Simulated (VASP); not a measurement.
# YCl in VASP: single point with PBE+D3(BJ)

Aim: the single point of YCl with PBE+D3(BJ).

Everything below comes from runs of VASP 6.6.1. Logs are shortened: lines on timing, memory, paths and dates and some standing lists are left out, and cuts for length are marked.

## Step 1: The cell of the first run

The cell holds a slab with vacuum, 8 atoms: a = 3.688 Å, b = 3.688 Å, c = 30.224 Å, α = 90.00°, β = 90.00°, γ = 120.00°.

## Step 2: Single point, PBE+D3(BJ) (layers slid over each other)

INCAR reads:

```
ALGO     = Normal         # electronic algorithm
DIPOL    = 0.5 0.5 0.418
EDIFF    = 1E-6           # SCF threshold, eV
ENCUT    = 400            # plane-wave cutoff, eV
GGA      = PE             # functional
GGA_COMPAT= False        
IDIPOL   = 3            
ISIF     = 2              # what is computed and relaxed
ISMEAR   = 0              # smearing method
IVDW     = 12             # dispersion correction
LASPH    = True           # aspherical terms in the spheres
LCHARG   = False          # write CHGCAR
LDIPOL   = True         
LREAL    = False          # projectors in reciprocal space
LWAVE    = False          # write WAVECAR
NBANDS   = 46             # bands
NELM     = 120            # most SCF steps
NELMDL   = -8           
PREC     = Accurate       # precision mode
SIGMA    = 0.1            # smearing width, eV
```

KPOINTS reads:

```
k-points
0
Gamma
  9 9 1
```

POSCAR reads:

```
YCl
1.0
    3.6876373172      0.0000000000      0.0000000000
   -1.8438186586      3.1935875966      0.0000000000
    0.0000000000      0.0000000000     30.2242210662
Cl Y
4 4
Direct
    0.0000000000      0.0000000000      0.1488872117
    0.0000000000      0.0000000000      0.3593843001
    0.1666666667      0.3333333333      0.4771706275
    0.1666666667      0.3333333333      0.6876677159
    0.3333333333      0.6666666667      0.2073531718
    0.6666666667      0.3333333333      0.3009183400
    0.5000000000      1.0000000000      0.5356365877
    0.8333333333      0.6666666667      0.6292017558
```

Potentials or basis: VASP PAW PBE potentials, release 64 (Cl, Y_sv).

The run is started by

```bash
$ cat potpaw_PBE.64/Cl/POTCAR potpaw_PBE.64/Y_sv/POTCAR > POTCAR
$ mpirun -np 1 vasp_std > vasp.out
```

OUTCAR:

```text
EDIFF = 1E-6
   ENCUT = 400
   GGA = PE
   ISIF = 2
   ISMEAR = 0
   IVDW = 12
   LASPH = True
   LREAL = False
   NELM = 120
   NELMDL = -8
   PREC = Accurate
 IVDW          = 12

 ion  position               nearest neighbor table
   1  0.000  0.000  0.149-   5 2.77   5 2.77   5 2.77
   2  0.000  0.000  0.359-   6 2.77   6 2.77   6 2.77
   3  0.167  0.333  0.477-   7 2.77   7 2.77   7 2.77
   4  0.167  0.333  0.688-   8 2.77   8 2.77   8 2.77
   5  0.333  0.667  0.207-   1 2.77   1 2.77   1 2.77   6 3.54   6 3.54   6 3.54
   6  0.667  0.333  0.301-   2 2.77   2 2.77   2 2.77   5 3.54   5 3.54   5 3.54
   7  0.500  0.000  0.536-   3 2.77   3 2.77   3 2.77   8 3.54   8 3.54   8 3.54
   8  0.833  0.667  0.629-   4 2.77   4 2.77   4 2.77   7 3.54   7 3.54   7 3.54

  LATTYP: Found a hexagonal cell.
 ALAT       =     3.6876373172
 C/A-ratio  =     8.1960937225

  Lattice vectors:

 A1 = (   3.6876373172,   0.0000000000,   0.0000000000)
 A2 = (  -1.8438186586,   3.1935875966,   0.0000000000)
 A3 = (   0.0000000000,   0.0000000000,  30.2242210662)

Analysis of symmetry for initial positions (statically):
=====================================================================
 Subroutine PRICEL returns:
 Original cell was already a primitive cell.

 Routine SETGRP: Setting up the symmetry group for a
 hexagonal supercell.

 Subroutine GETGRP returns: Found  4 space group operations
 (whereof  2 operations were pure point group operations)
 out of a pool of 24 trial point group operations.

The static configuration has the point symmetry C_1h.
 The point group associated with its full space group is C_2h.

Analysis of symmetry for dynamics (positions and initial velocities):
=====================================================================
 Subroutine PRICEL returns:
 Original cell was already a primitive cell.

 Routine SETGRP: Setting up the symmetry group for a
 hexagonal supercell.

 Subroutine GETGRP returns: Found  4 space group operations
 (whereof  2 operations were pure point group operations)
 out of a pool of 24 trial point group operations.

The dynamic configuration has the point symmetry C_1h.
 The point group associated with its full space group is C_2h.

 Subroutine INISYM returns: Found  4 space group operations
 (whereof  2 operations are pure point group operations),
 and found     1 'primitive' translations

----------------------------------------------------------------------------------------

                                     Primitive cell

  volume of cell :     355.9444

  direct lattice vectors                    reciprocal lattice vectors
     3.687637317  0.000000000  0.000000000     0.271176342  0.156563734  0.000000000
    -1.843818659  3.193587597  0.000000000     0.000000000  0.313127469  0.000000000
     0.000000000  0.000000000 30.224221066     0.000000000  0.000000000  0.033086047

  length of vectors
     3.687637317  3.687637317 30.224221066     0.313127469  0.313127469  0.033086047

  position of ions in fractional coordinates (direct lattice)
     0.000000000  0.000000000  0.148887212
     0.000000000  0.000000000  0.359384300
     0.166666667  0.333333333  0.477170628
     0.166666667  0.333333333  0.687667716
     0.333333333  0.666666667  0.207353172
     0.666666667  0.333333333  0.300918340
     0.500000000  0.000000000  0.535636588
     0.833333333  0.666666667  0.629201756

  ion indices of the primitive-cell ions
   primitive index   ion index
                 1           1
                 2           2
                 3           3
                 4           4
                 5           5
                 6           6
                 7           7
                 8           8

----------------------------------------------------------------------------------------

 KPOINTS: k-points

Automatic generation of k-mesh.
 Grid dimensions read from file:
 generate k-points for:    9    9    1

 Generating k-lattice:

  Cartesian coordinates                     Fractional coordinates (reciprocal lattice)
     0.030130705  0.017395970  0.000000000     0.111111111  0.000000000  0.000000000
     0.000000000  0.034791941  0.000000000     0.000000000  0.111111111  0.000000000
     0.000000000  0.000000000  0.033086047     0.000000000  0.000000000  1.000000000

  Length of vectors
     0.034791941  0.034791941  0.033086047

  Shift w.r.t. Gamma in fractional coordinates (k-lattice)
     0.000000000  0.000000000  0.000000000

 Subroutine IBZKPT returns following result:
 ===========================================

 Found     25 irreducible k-points:

 Following reciprocal coordinates:
            Coordinates               Weight
  0.000000  0.000000  0.000000      1.000000
  0.111111  0.000000  0.000000      4.000000
  0.000000  0.111111  0.000000      2.000000
  0.222222 -0.000000  0.000000      4.000000
  0.000000  0.222222  0.000000      2.000000
  0.333333  0.000000  0.000000      4.000000
[... 16 lines left out ...]
 -0.222222 -0.444444  0.000000      4.000000
  0.444444  0.333333  0.000000      4.000000
   k-points           NKPTS =     25   k-points in BZ     NKDIM =     25   number of bands    NBANDS=     46
   number of dos      NEDOS =    301   number of ions     NIONS =      8
   total plane-waves  NPLWV = 115200
   dimension x,y,z NGX =    24 NGY =   24 NGZ =  200
   dimension x,y,z NGXF=    48 NGYF=   48 NGZF=  400
   ions per type =               4   4
   NGX,Y,Z   is equivalent  to a cutoff of  10.82, 10.82, 11.00 a.u.
   NGXF,Y,Z  is equivalent  to a cutoff of  21.64, 21.64, 22.00 a.u.
 SYSTEM =  unknown system
   PREC   = accura    normal or accurate (medium, high low for compatibility)
   ISTART =      0    job   : 0-new  1-cont  2-samecut
   ICHARG =      2    charge: 1-file 2-atom 10-const
   ISPIN  =      1    spin polarized calculation?
   LNONCOLLINEAR =      F non collinear calculations
   LSORBIT =      F    spin-orbit coupling
   LASPH  =      T    aspherical Exc in radial PAW
   ENCUT  =  400.0 eV  29.40 Ry    5.42 a.u.   6.01  6.01 49.29*2*pi/ulx,y,z
   NELM   =    120;   NELMIN=  2; NELMDL= -8     # of ELM steps
   EDIFF  = 0.1E-05   stopping-criterion for ELM
   LREAL  =      F    real-space projection
   EDIFFG = 0.1E-04   stopping-criterion for IOM
   NSW    =      0    number of steps for IOM
   IBRION =     -1    ionic relax: 0-MD 1-quasi-New 2-CG
   NFREE  =      0    steps in history (QN), initial steepest desc. (CG)
   ISIF   =      2    stress and relaxation
   ISYM   =      2    0-nonsym 1-usesym 2-fastsym
   POTIM  = 0.5000    time-step for ionic-motion
   TEBEG  =    0.0;   TEEND  =   0.0 temperature during run
   PSTRESS=    0.0 pullay stress
   NELECT =      72.0000    total number of electrons
   NUPDOWN=      -1.0000    fix difference up-down
   EMIN   =  10.00;   EMAX   =-10.00  energy-range for DOS
   EFERMI =   0.00;   METHOD = LEGACY
   ISMEAR =     0;   SIGMA  =   0.10  broadening in eV -4-tet -1-fermi 0-gaus
   EFERMI_NEDOS =   21; number of points for ismear=-14 and -15
   IALGO  =     38    algorithm
   IMIX   =      4    mixing-type and parameters
     AMIX     =   0.40;   BMIX     =  1.00
     AMIX_MAG =   1.60;   BMIX_MAG =  1.00
  volume/ion in A,a.u.               =      44.49       300.25
  Fermi-wavevector in a.u.,A,eV,Ry     =   0.961003  1.816033 12.565356  0.923528
  Thomas-Fermi vector in A             =   2.090337
   LORBIT       =      0    0 simple, 1 ext, 2 COOP (PROOUT), +10 PAW based schemes
   GGA     = PE    functional components
   LHFCALC =     F    Hartree Fock is set to
   AEXX    =    0.0000 exact exchange contribution
   IVDW    =    12    specifies the selected vdW correction
   LEPSILON=     F    determine dielectric tensor
   LRPA    =     F    only Hartree local field effects (RPA)
 non-spin polarized calculation
 Gauss-broadening in eV      SIGMA  =   0.10
  energy-cutoff  :      400.00
  volume of cell :      355.94
 maximum number of plane-waves:      6546
   NGX = 13   NGY = 13   NGZ = 99

 dipolmoment           0.000000      0.000000      0.000054 electrons x Angstroem

 number of electron      71.9999996 magnetization

 dipolmoment           0.000000      0.000000     -0.000003 electrons x Angstroem

 Free energy of the ion-electron system (eV)
  ---------------------------------------------------
  ext. energy  EPLUGINS =         0.00000000
  ---------------------------------------------------
  free energy    TOTEN  =       -44.82371074 eV

  energy without entropy =      -44.74298997  energy(sigma->0) =      -44.78335035

 E-fermi :   0.2353     XC(G=0):  -5.9567

 val. band max:        0.2184659399   @ k =   0.4444   0.1111   0.0000
 cond. band min:       0.2436439739   @ k =   0.3333   0.3333   0.0000
 fundamental gap:      0.0251780340
 Fermi energy:         0.2353105056

 k-point     1 :       0.0000    0.0000    0.0000
  band No.  band energies     occupation
      1     -42.5950      2.00000
      2     -42.5950      2.00000
      3     -42.5589      2.00000
      4     -42.5589      2.00000
      5     -22.7713      2.00000
      6     -22.7712      2.00000
[... 38 lines left out ...]
     45       2.5654      0.00000
     46       2.5683      0.00000

 k-point     2 :       0.1111    0.0000    0.0000
  band No.  band energies     occupation
      1     -42.5903      2.00000
      2     -42.5903      2.00000
      3     -42.5562      2.00000
      4     -42.5562      2.00000
      5     -22.7531      2.00000
      6     -22.7530      2.00000
[... 38 lines left out ...]
     45       2.7356      0.00000
     46       2.7359      0.00000

 k-point     3 :       0.0000    0.1111    0.0000
  band No.  band energies     occupation
      1     -42.5903      2.00000
      2     -42.5903      2.00000
      3     -42.5562      2.00000
      4     -42.5562      2.00000
      5     -22.7531      2.00000
      6     -22.7530      2.00000
[... 38 lines left out ...]
     45       2.7303      0.00000
     46       2.7412      0.00000

 k-point     4 :       0.2222   -0.0000    0.0000
  band No.  band energies     occupation
      1     -42.5783      2.00000
      2     -42.5783      2.00000
      3     -42.5496      2.00000
      4     -42.5496      2.00000
      5     -22.7098      2.00000
      6     -22.7097      2.00000
[... 920 lines left out ...]
     45       3.7924      0.00000
     46       3.8591      0.00000

 k-point    23 :      -0.2222   -0.4444    0.0000
  band No.  band energies     occupation
      1     -42.5474      2.00000
      2     -42.5474      2.00000
      3     -42.5392      2.00000
      4     -42.5392      2.00000
      5     -22.7739      2.00000
      6     -22.7739      2.00000
[... 38 lines left out ...]
     45       3.7952      0.00000
     46       3.8581      0.00000

 k-point    24 :       0.4444    0.3333    0.0000
  band No.  band energies     occupation
      1     -42.5474      2.00000
      2     -42.5474      2.00000
      3     -42.5392      2.00000
      4     -42.5392      2.00000
      5     -22.7739      2.00000
      6     -22.7739      2.00000
[... 38 lines left out ...]
     45       3.7849      0.00000
     46       3.8750      0.00000

 [... further k-points ...]

------------------------ aborting loop because EDIFF is reached ----------------------------------------

 vacuum level on the upper side and lower side of the slab       (xc-potential included)        -0.189        -0.189

 Edisp (eV)   -1.85711

 E8    (eV) :    -0.8670

  FORCE on cell =-STRESS in cart. coord.  units (eV):
  Direction    XX          YY          ZZ          XY          YZ          ZX
  --------------------------------------------------------------------------------------
  -------------------------------------------------------------------------------------
  Total      -0.30883    -0.28821    -0.42299     0.00000     0.04738     0.00000
  in kB      -1.39012    -1.29730    -1.90394     0.00000     0.21326     0.00000
  external pressure =       -1.53 kB  Pullay stress =        0.00 kB

 VOLUME and BASIS-vectors are now :
 -----------------------------------------------------------------------------
  energy-cutoff  :      400.00
  volume of cell :      355.94
      direct lattice vectors                 reciprocal lattice vectors
     3.687637317  0.000000000  0.000000000     0.271176342  0.156563734  0.000000000
    -1.843818659  3.193587597  0.000000000     0.000000000  0.313127469  0.000000000
     0.000000000  0.000000000 30.224221066     0.000000000  0.000000000  0.033086047

 POSITION                                       TOTAL-FORCE (eV/Angst)
 -----------------------------------------------------------------------------------
      0.00000      0.00000      4.50000        -0.000000      0.000053     -0.002442
      0.00000      0.00000     10.86211         0.000000     -0.013216      0.013745
      0.00000      1.06453     14.42211         0.000000      0.013216     -0.013745
      0.00000      1.06453     20.78422         0.000000     -0.000053      0.002442
     -0.00000      2.12906      6.26709         0.000000     -0.000361      0.011358
      1.84382      1.06453      9.09502         0.000000      0.000469      0.022623
      1.84382      0.00000     16.18920         0.000000     -0.000469     -0.022623
      1.84382      2.12906     19.01713        -0.000000      0.000361     -0.011358
 -----------------------------------------------------------------------------------
    total drift:                               -0.000000      0.000000     -0.000105

  FREE ENERGIE OF THE ION-ELECTRON SYSTEM (eV)
  ---------------------------------------------------
  free  energy   TOTEN  =       -46.6808239077 eV

  energy  without entropy=      -46.6001031378  energy(sigma->0) =      -46.64046352

 vacuum level on the upper side and lower side of the slab         4.870         4.869
```

Run time: 18 min. Hardware: 1 thread of Oxide Virtual Turin-like, shared host; peak memory 0.43 GiB.

What came out:

| Item | Value |
| --- | --- |
| Free energy | -46.6808 eV |
| Largest force | 0.023 eV/Å |
| Band gap on the k mesh | zero (bands 36 and 37 overlap by 0.05 eV) |
| Dispersion energy per atom | -0.232 eV |

Forces in eV/Å, atoms in the order of the input:
```
Cl   0.000  0.000 -0.002
Cl   0.000 -0.013  0.014
Cl   0.000  0.013 -0.014
Cl   0.000  0.000  0.002
Y    0.000  0.000  0.011
Y    0.000  0.000  0.023
Y    0.000  0.000 -0.023
Y    0.000  0.000 -0.011
```

Caveat: the cell differs from its parent crystal (layers slid over each other).

The gap in the log of VASP goes by the Fermi energy; the results here count the filled bands.